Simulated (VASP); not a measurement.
# ZrCu with and without spin-orbit coupling, part 3 of 4

What does spin-orbit coupling change in ZrCu, and what does it cost? All runs use r2SCAN. Left out of this account: 1 further run (self-consistent run: a reference on another mesh). The start is a computed cell from the Materials Project.

VASP 6.6.1, plane waves and PAW; the level of theory is named at each step.

Still holding for the runs below: The k-mesh is coarse for a metal.

So far. Step 3 (Bands along the symmetry lines (r2SCAN + SOC)): Of the bands kept, 4 cross the Fermi level on this path (spinor bands, one electron each).

## (4) Total and projected DOS (r2SCAN)

This step: r2SCAN; plane waves and PAW (Zr_sv, Cu) (VASP 6.6.1).

Here the states are counted by energy and projected on the atoms.

Input file INCAR:

```
SYSTEM = ZrCu
PREC = Accurate
ENCUT = 400
EDIFF = 1E-06
NELM = 100
ISMEAR = -5
SIGMA = 0.05
LREAL = .FALSE.
ALGO = Normal
METAGGA = R2SCAN
LASPH = .TRUE.
NBANDS = 37
LORBIT = 11
LWAVE = .FALSE.
LCHARG = .FALSE.
KPAR = 4
NEDOS = 2001
```

Input file POSCAR:

```
ZrCu
1.0
    3.2421890000      0.0000000000      0.0000000000
    0.0000000000      4.1382160000      0.0000000000
   -1.5103620000      0.0000000000      5.2984990000
Zr Cu
2 2
Direct
    0.3525980000      0.7500000000      0.1936750000
    0.6474020000      0.2500000000      0.8063250000
    0.0592170000      0.7500000000      0.6376970000
    0.9407830000      0.2500000000      0.3623030000
```

Input file KPOINTS:

```
Automatic mesh
0
Gamma
8 7 5
0 0 0
```

Potentials, in the order of the species: Zr_sv and Cu (PBE family, release 64).

Started as:

```
$ mpirun -np 4 vasp_std
```

Log:

```text
[... set-up lines as in an earlier step ...]
 entering main loop
       N       E                     dE             d eps       ncg     rms          rms(c)
DAV:   1     0.413576732243E+03    0.41358E+03   -0.18207E+04  6373   0.140E+03
DAV:   2    -0.353768804662E+02   -0.44895E+03   -0.42460E+03  6475   0.383E+02
DAV:   3    -0.806976585905E+02   -0.45321E+02   -0.41621E+02  8882   0.124E+02
DAV:   4    -0.873414616493E+02   -0.66438E+01   -0.63789E+01 11088   0.317E+01
DAV:   5    -0.876463598724E+02   -0.30490E+00   -0.30461E+00  8939   0.674E+00    0.269E+01
DAV:   6    -0.755844145913E+02    0.12062E+02   -0.79407E+01  8707   0.170E+02    0.164E+01
DAV:   7    -0.676873257342E+02    0.78971E+01   -0.22051E+01  8958   0.585E+01    0.398E+00
DAV:   8    -0.677667438177E+02   -0.79418E-01   -0.24888E+00  9416   0.233E+01    0.361E+00
DAV:   9    -0.677423440080E+02    0.24400E-01   -0.13514E+00  9088   0.219E+01    0.235E+00
DAV:  10    -0.676519510236E+02    0.90393E-01   -0.24125E-01  8057   0.933E+00    0.490E-01
DAV:  11    -0.676606596490E+02   -0.87086E-02   -0.26489E-02  8411   0.110E+00    0.198E-01
DAV:  12    -0.676607873867E+02   -0.12774E-03   -0.11690E-03  9809   0.324E-01    0.253E-02
DAV:  13    -0.676607953162E+02   -0.79295E-05   -0.58622E-05  9624   0.605E-02    0.257E-02
DAV:  14    -0.676608082652E+02   -0.12949E-04   -0.15305E-05  8960   0.438E-02    0.104E-02
DAV:  15    -0.676608069425E+02    0.13227E-05   -0.54215E-06  7555   0.443E-02    0.140E-03
DAV:  16    -0.676608073486E+02   -0.40608E-06   -0.38137E-07  4304   0.660E-03
   1 F= -.67660807E+02 E0= -.67660807E+02  d E =0.000000E+00
 -----------------------------------------------------------------------------
|                                                                             |
|           W    W    AA    RRRRR   N    N  II  N    N   GGGG   !!!           |
|           W    W   A  A   R    R  NN   N  II  NN   N  G    G  !!!           |
|           W    W  A    A  R    R  N N  N  II  N N  N  G       !!!           |
|           W WW W  AAAAAA  RRRRR   N  N N  II  N  N N  G  GGG   !            |
|           WW  WW  A    A  R   R   N   NN  II  N   NN  G    G                |
|           W    W  A    A  R    R  N    N  II  N    N   GGGG   !!!           |
|                                                                             |
|     Tetrahedron method does not include variations of the Fermi             |
|     occupations, so forces and stress will be inaccurate. We suggest        |
|     using a different smearing scheme ISMEAR = 1 or 2 for metals in         |
|     relaxations.                                                            |
|                                                                             |
 -----------------------------------------------------------------------------
```

Run time: 2.1 min. Hardware: 4 MPI ranks of Intel Xeon Platinum 8259CL at 2.50GHz (Skylake/Cascade Lake), shared host; peak memory 0.98 GiB; 8.4 min of CPU time.

OUTCAR, selected parts (step 4):

```text
 Found     84 irreducible k-points:

   NELECT =      46.0000    total number of electrons

 E-fermi :   8.2965

 k-point     1 :       0.0000    0.0000    0.0000
  band No.  band energies     occupation
    ...
     19       5.2647      2.00000
     20       5.2813      2.00000
     21       7.3553      2.00000
     22       7.6112      2.00000
     23       8.1434      2.03854
     24       9.0458      0.00000
     25      10.5937      0.00000
     26      10.8618      0.00000
     27      10.9411      0.00000
     28      11.1973      0.00000
    ...

 k-point     2 :       0.1250    0.0000   -0.0000
  band No.  band energies     occupation
    ...
     19       5.2766      2.00000
     20       5.4118      2.00000
     21       7.2860      2.00000
     22       7.7379      2.00000
     23       8.3203      1.75897
     24       9.0952      0.00000
     25       9.5691      0.00000
     26      10.5032      0.00000
     27      10.5344      0.00000
     28      11.0859      0.00000
    ...

  Total       -1.2145327     -1.4038272     -1.5113734      0.0000000      0.0000000      0.0619349
  in kB      -27.3725614    -31.6387917    -34.0626168      0.0000000      0.0000000      1.3958588
  external PRESSURE =     -31.0246567 kB  Pullay stress =       0.0000000 kB

 POSITION                                       TOTAL-FORCE (eV/Angst)
 -----------------------------------------------------------------------------------
      0.85067      3.10366      1.02619        -0.066876      0.000000      0.166724
      0.88116      1.03455      4.27231         0.066876      0.000000     -0.166724
     -0.77116      3.10366      3.37884         0.098472      0.000000      0.021374
      2.50299      1.03455      1.91966        -0.098472      0.000000     -0.021374
 -----------------------------------------------------------------------------------
    total drift:                                0.000000      0.000000     -0.000000

  FREE ENERGIE OF THE ION-ELECTRON SYSTEM (eV)
  ---------------------------------------------------
  free  energy   TOTEN  =       -67.6608073486 eV

  energy  without entropy=      -67.6608073486  energy(sigma->0) =      -67.66080735

 total charge
# of ion       s       p       d       tot
------------------------------------------
    1        2.195   5.980   1.504   9.679
    2        2.195   5.980   1.504   9.679
    3        0.566   0.443   9.095  10.104
    4        0.566   0.443   9.095  10.104
--------------------------------------------------
tot          5.522  12.846  21.198  39.566

[... 9 parts as in an earlier step ...]

[... 5 further parts left out ...]
```

At this level the cell is under a tension of 3.1 GPa, so at these settings it is away from equilibrium. With tetrahedra the forces and stress of a metal are not exact derivatives of the energy.

This step gave:

```
electronic steps       : 16
bands                  : 37
free energy (TOTEN)    : -67.6608 eV
Fermi energy           : 8.296 eV
pressure               : -3.102 GPa
DOS at the Fermi level : 2.954 states/eV/cell
```

The density of states has structure finer than the step of the table below, so its rows give means over 0.5 eV, whole bins alone (the curve runs from -12.0 to 3.82 eV). Peaks (eV: height): total -4.09: 16.1, -3.53: 16.4, -3.11: 21.8, -0.24: 6.83; Cu d -4.09: 12.3, -3.53: 13.7, -3.11: 19.4; Zr d -0.24: 2.68, 0.74: 2.11, 2.84: 3.04, 3.54: 3.80; Cu p -3.95: 0.22, -1.15: 0.381, -0.24: 0.553, 0.46: 0.377; Cu s -5.07: 0.476, -4.30: 0.328, -2.62: 0.419.

States under -12.0 eV and over 3.8 eV are left out. Density of states against energy, zero at the Fermi level; means over each step; values in states/eV/cell:

| energy (eV) | total | Cu d | Zr d | Cu p | Cu s | Zr s |
| --- | --- | --- | --- | --- | --- | --- |
| -8.0 | 0 | 0 | 0 | 0 | 0 | 0 |
| -7.5 | 0.0391 | 1.3e-4 | 5.6e-6 | 2.7e-4 | 0.0119 | 0.00503 |
| -7.0 | 0.258 | 0.00199 | 0.00123 | 0.00343 | 0.0792 | 0.0302 |
| -6.5 | 0.501 | 0.00891 | 0.00605 | 0.0102 | 0.156 | 0.0491 |
| -6.0 | 0.653 | 0.0298 | 0.0176 | 0.0183 | 0.199 | 0.0508 |
| -5.5 | 0.979 | 0.105 | 0.0492 | 0.0313 | 0.279 | 0.0532 |
| -5.0 | 1.58 | 0.389 | 0.134 | 0.0418 | 0.362 | 0.0473 |
| -4.5 | 3.59 | 2.00 | 0.252 | 0.0594 | 0.281 | 0.0834 |
| -4.0 | 11.9 | 9.09 | 0.497 | 0.144 | 0.142 | 0.145 |
| -3.5 | 12.5 | 10.4 | 0.375 | 0.133 | 0.0674 | 0.0703 |
| -3.0 | 12.5 | 10.7 | 0.372 | 0.128 | 0.125 | 0.0581 |
| -2.5 | 3.34 | 1.76 | 0.370 | 0.105 | 0.290 | 0.0349 |
| -2.0 | 0.814 | 0.246 | 0.123 | 0.0606 | 0.0570 | 0.0251 |
| -1.5 | 2.43 | 0.415 | 0.641 | 0.244 | 0.0734 | 0.0725 |
| -1.0 | 3.22 | 0.452 | 0.993 | 0.331 | 0.0620 | 0.0617 |
| -0.5 | 3.23 | 0.403 | 1.23 | 0.262 | 0.0356 | 0.0236 |
| 0.0 | 3.91 | 0.434 | 1.60 | 0.285 | 0.0285 | 0.0141 |
| 0.5 | 4.28 | 0.470 | 1.79 | 0.332 | 0.0247 | 0.0155 |
| 1.0 | 3.23 | 0.355 | 1.53 | 0.224 | 0.0143 | 0.0138 |
| 1.5 | 2.03 | 0.171 | 1.14 | 0.117 | 0.00524 | 0.00914 |
| 2.0 | 1.63 | 0.120 | 1.03 | 0.0655 | 0.00593 | 0.00811 |
| 2.5 | 3.07 | 0.222 | 2.03 | 0.0892 | 0.0108 | 0.0150 |
| 3.0 | 3.73 | 0.225 | 2.62 | 0.0892 | 0.0131 | 0.0188 |
| 3.5 | 3.77 | 0.172 | 2.66 | 0.142 | 0.00931 | 0.0298 |

Force by atom:

| atom | x (eV/Å) | y (eV/Å) | z (eV/Å) | size |
| --- | --- | --- | --- | --- |
| Zr1 | -0.067 | 0.000 | 0.167 | 0.180 |
| Zr2 | 0.067 | 0.000 | -0.167 | 0.180 |
| Cu3 | 0.098 | 0.000 | 0.021 | 0.101 |
| Cu4 | -0.098 | 0.000 | -0.021 | 0.101 |

Of the states within 0.3 eV of the Fermi level, the largest shares in the PAW spheres are Zr d 41 %, Cu d 11 % and Cu p 7 %. The rest lies in smaller channels or between the spheres.

## (5) Density of states (r2SCAN + SOC)

This step: r2SCAN, spin-orbit coupling; plane waves and PAW (Zr_sv, Cu) (VASP 6.6.1).

Here the states are counted by energy and projected on the atoms.

Edit INCAR of step 4 so:

```diff
@@ -11,3 +11,8 @@
 LASPH = .TRUE.
-NBANDS = 37
+LNONCOLLINEAR = .TRUE.
+MAGMOM = 0 0 0 0 0 0 0 0 0 0 0 0
+NBANDS = 58
+GGA_COMPAT = .FALSE.
+LSORBIT = .TRUE.
+LMAXMIX = 4
 LORBIT = 11
```

POSCAR is that of step 4.

KPOINTS is that of step 4.

Started as:

```
$ mpirun -np 4 vasp_ncl
```

Log:

```text
[... set-up lines as in an earlier step ...]
 entering main loop
       N       E                     dE             d eps       ncg     rms          rms(c)
DAV:   1     0.532278293129E+03    0.53228E+03   -0.17925E+04  9744   0.179E+03
DAV:   2     0.663680556290E-01   -0.53221E+03   -0.51443E+03 10600   0.509E+02
DAV:   3    -0.752108633668E+02   -0.75277E+02   -0.69166E+02 12868   0.206E+02
DAV:   4    -0.864181453282E+02   -0.11207E+02   -0.10942E+02 18190   0.713E+01
DAV:   5    -0.877440943706E+02   -0.13259E+01   -0.13210E+01 18728   0.201E+01    0.268E+01
DAV:   6    -0.753001156794E+02    0.12444E+02   -0.10625E+02 13126   0.217E+02    0.158E+01
DAV:   7    -0.678214306806E+02    0.74787E+01   -0.28193E+01 14242   0.742E+01    0.437E+00
DAV:   8    -0.680846404597E+02   -0.26321E+00   -0.64453E+00 15126   0.368E+01    0.541E+00
DAV:   9    -0.679169904947E+02    0.16765E+00   -0.41156E+00 15496   0.410E+01    0.283E+00
DAV:  10    -0.678025619224E+02    0.11443E+00   -0.45917E-01 15108   0.119E+01    0.854E-01
DAV:  11    -0.678075603317E+02   -0.49984E-02   -0.13604E-01 15544   0.361E+00    0.462E-01
DAV:  12    -0.678086846017E+02   -0.11243E-02   -0.16621E-02 16780   0.113E+00    0.291E-01
DAV:  13    -0.678087027543E+02   -0.18153E-04   -0.10034E-03 15166   0.385E-01    0.204E-01
DAV:  14    -0.678083003376E+02    0.40242E-03   -0.80094E-04 15324   0.394E-01    0.641E-02
DAV:  15    -0.678082628595E+02    0.37478E-04   -0.21416E-04 16710   0.202E-01    0.265E-02
DAV:  16    -0.678082571837E+02    0.56758E-05   -0.51987E-05 15988   0.663E-02    0.756E-03
DAV:  17    -0.678082581694E+02   -0.98570E-06   -0.72477E-06 14582   0.253E-02
   1 F= -.67808258E+02 E0= -.67808258E+02  d E =0.000000E+00  mag=     0.0000    -0.0000    -0.0000
 [... a notice as in an earlier step ...]
```

It took 10 min on 4 MPI ranks; peak memory 2.1 GiB.

From OUTCAR (step 5):

```text
   NELECT =      46.0000    total number of electrons

 E-fermi :   8.2962

 k-point     1 :       0.0000    0.0000    0.0000
  band No.  band energies     occupation
    ...
     42       7.3552      1.00000
     43       7.6119      1.00000
     44       7.6119      1.00000
     45       8.1436      1.01938
     46       8.1436      1.01938
     47       9.0448      0.00000
     48       9.0448      0.00000
     49      10.5884      0.00000
     50      10.5884      0.00000
     51      10.8616      0.00000
    ...

  Total       -1.2841073     -1.4725865     -1.5828631      0.0000000      0.0000000      0.0609603
  in kB      -28.9406021    -33.1884561    -35.6738179      0.0000000      0.0000000      1.3738951
  external PRESSURE =     -32.6009587 kB  Pullay stress =       0.0000000 kB

 POSITION                                       TOTAL-FORCE (eV/Angst)
 -----------------------------------------------------------------------------------
      0.85067      3.10366      1.02619        -0.066869     -0.000000      0.167121
      0.88116      1.03455      4.27231         0.066869      0.000000     -0.167121
     -0.77116      3.10366      3.37884         0.098614      0.000000      0.020920
      2.50299      1.03455      1.91966        -0.098614      0.000000     -0.020920
 -----------------------------------------------------------------------------------
    total drift:                                0.000000      0.000000     -0.000000

  FREE ENERGIE OF THE ION-ELECTRON SYSTEM (eV)
  ---------------------------------------------------
  free  energy   TOTEN  =       -67.8082581694 eV

  energy  without entropy=      -67.8082581694  energy(sigma->0) =      -67.80825817

 Spin-Orbit-Coupling matrix elements
 Ion:    1  E_soc:     -0.1359146
 Ion:    2  E_soc:     -0.1359146
 Ion:    3  E_soc:     -0.0132560
 Ion:    4  E_soc:     -0.0132560

 magnetization (y)
# of ion       s       p       d       tot
------------------------------------------
    1       -0.000  -0.000  -0.000  -0.000
    2       -0.000  -0.000  -0.000  -0.000
    3       -0.000  -0.000  -0.000  -0.000
    4       -0.000  -0.000  -0.000  -0.000
--------------------------------------------------
tot         -0.000  -0.000  -0.000  -0.000

[... 11 parts as in an earlier step ...]

[... 8 further parts left out ...]
```

At this level the cell is under a tension of 3.3 GPa, so at these settings it is away from equilibrium.

This step gave:

| Item | Value |
| --- | --- |
| electronic steps | 17 |
| bands | 58 |
| free energy (TOTEN) | -67.8083 eV |
| pressure | -3.260 GPa |
| DOS at the Fermi level | 2.910 states/eV/cell |

On-site spin-orbit energy by atom:

| atom | on-site spin-orbit energy (eV) |
| --- | --- |
| Zr1 | -0.136 |
| Zr2 | -0.136 |
| Cu3 | -0.013 |
| Cu4 | -0.013 |

The density of states has structure finer than the step of the table below, so its rows give means over 0.5 eV, whole bins alone (the curve runs from -12.0 to 1.83 eV). Peaks (eV: height): total -4.11: 16.3, -3.56: 15.0, -3.01: 17.4, -0.27: 6.41; Cu d -4.11: 12.5, -3.56: 12.5, -3.01: 15.4; Zr d -4.11: 0.680, -0.82: 1.16, -0.27: 2.51, 0.73: 2.13; Cu p -1.18: 0.368, -0.82: 0.349, -0.27: 0.516, 0.55: 0.367; Cu s -5.11: 0.461, -4.38: 0.317, -2.56: 0.385.

States under -12.0 eV and over 1.8 eV are left out. Table of density of states by energy, zero at the Fermi level; means over each step; values in states/eV/cell:

| energy (eV) | total | Cu d | Zr d | Cu p | Cu s | Zr s |
| --- | --- | --- | --- | --- | --- | --- |
| -8.0 | 0 | 0 | 0 | 0 | 0 | 0 |
| -7.5 | 0.0406 | 1.3e-4 | 5.6e-6 | 2.9e-4 | 0.0124 | 0.00523 |
| -7.0 | 0.257 | 0.00200 | 0.00117 | 0.00342 | 0.0788 | 0.0301 |
| -6.5 | 0.500 | 0.00903 | 0.00606 | 0.0102 | 0.156 | 0.0489 |
| -6.0 | 0.652 | 0.0300 | 0.0176 | 0.0182 | 0.199 | 0.0508 |
| -5.5 | 0.988 | 0.109 | 0.0499 | 0.0315 | 0.281 | 0.0532 |
| -5.0 | 1.58 | 0.397 | 0.133 | 0.0417 | 0.361 | 0.0475 |
| -4.5 | 3.95 | 2.32 | 0.266 | 0.0604 | 0.275 | 0.0850 |
| -4.0 | 12.1 | 9.44 | 0.476 | 0.139 | 0.140 | 0.138 |
| -3.5 | 11.7 | 9.69 | 0.373 | 0.130 | 0.0791 | 0.0739 |
| -3.0 | 12.4 | 10.7 | 0.373 | 0.129 | 0.117 | 0.0578 |
| -2.5 | 3.45 | 1.87 | 0.368 | 0.106 | 0.283 | 0.0353 |
| -2.0 | 0.849 | 0.266 | 0.128 | 0.0613 | 0.0604 | 0.0251 |
| -1.5 | 2.43 | 0.418 | 0.640 | 0.245 | 0.0739 | 0.0720 |
| -1.0 | 3.21 | 0.456 | 0.985 | 0.328 | 0.0618 | 0.0618 |
| -0.5 | 3.23 | 0.404 | 1.22 | 0.262 | 0.0357 | 0.0238 |
| 0.0 | 3.93 | 0.438 | 1.61 | 0.287 | 0.0288 | 0.0144 |
| 0.5 | 4.25 | 0.469 | 1.78 | 0.326 | 0.0243 | 0.0153 |
| 1.0 | 3.24 | 0.356 | 1.53 | 0.225 | 0.0142 | 0.0138 |
| 1.5 | 2.04 | 0.173 | 1.14 | 0.118 | 0.00526 | 0.00912 |

Force by atom:

| atom | x (eV/Å) | y (eV/Å) | z (eV/Å) | size |
| --- | --- | --- | --- | --- |
| Zr1 | -0.067 | 0.000 | 0.167 | 0.180 |
| Zr2 | 0.067 | 0.000 | -0.167 | 0.180 |
| Cu3 | 0.099 | 0.000 | 0.021 | 0.101 |
| Cu4 | -0.099 | 0.000 | -0.021 | 0.101 |

The DOS at the Fermi level goes from 2.95 to 2.91 states/eV/cell, a number that is sensitive to the mesh. The run took 4.8 times the core time, with 58 spinor bands against 37. Of the states within 0.3 eV of the Fermi level, the largest shares in the PAW spheres are Zr d 41 %, Cu d 11 % and Cu p 7 %. The rest lies in smaller channels or between the spheres.

(Continued in part 4 of 4.)

[Lines on the potential files, build, host, timing and source positions are cut from VASP's logs without a mark.]

[Logs are printed without paths, hosts, clocks, repeated set-up lines and the standing remarks that a program may print on its own settings, such as how far it seeks lower states.]

[Hosts, paths, dates, database ids (printed as entryN), source tags and the programs' standing remarks are cut or masked in the printed files.]

[A measured line is paired with the nearest computed mode of its activity, which favours agreement.]

[In band tables of VASP the shares of atoms and orbitals are scaled to a sum of 1 inside the atoms' spheres.]
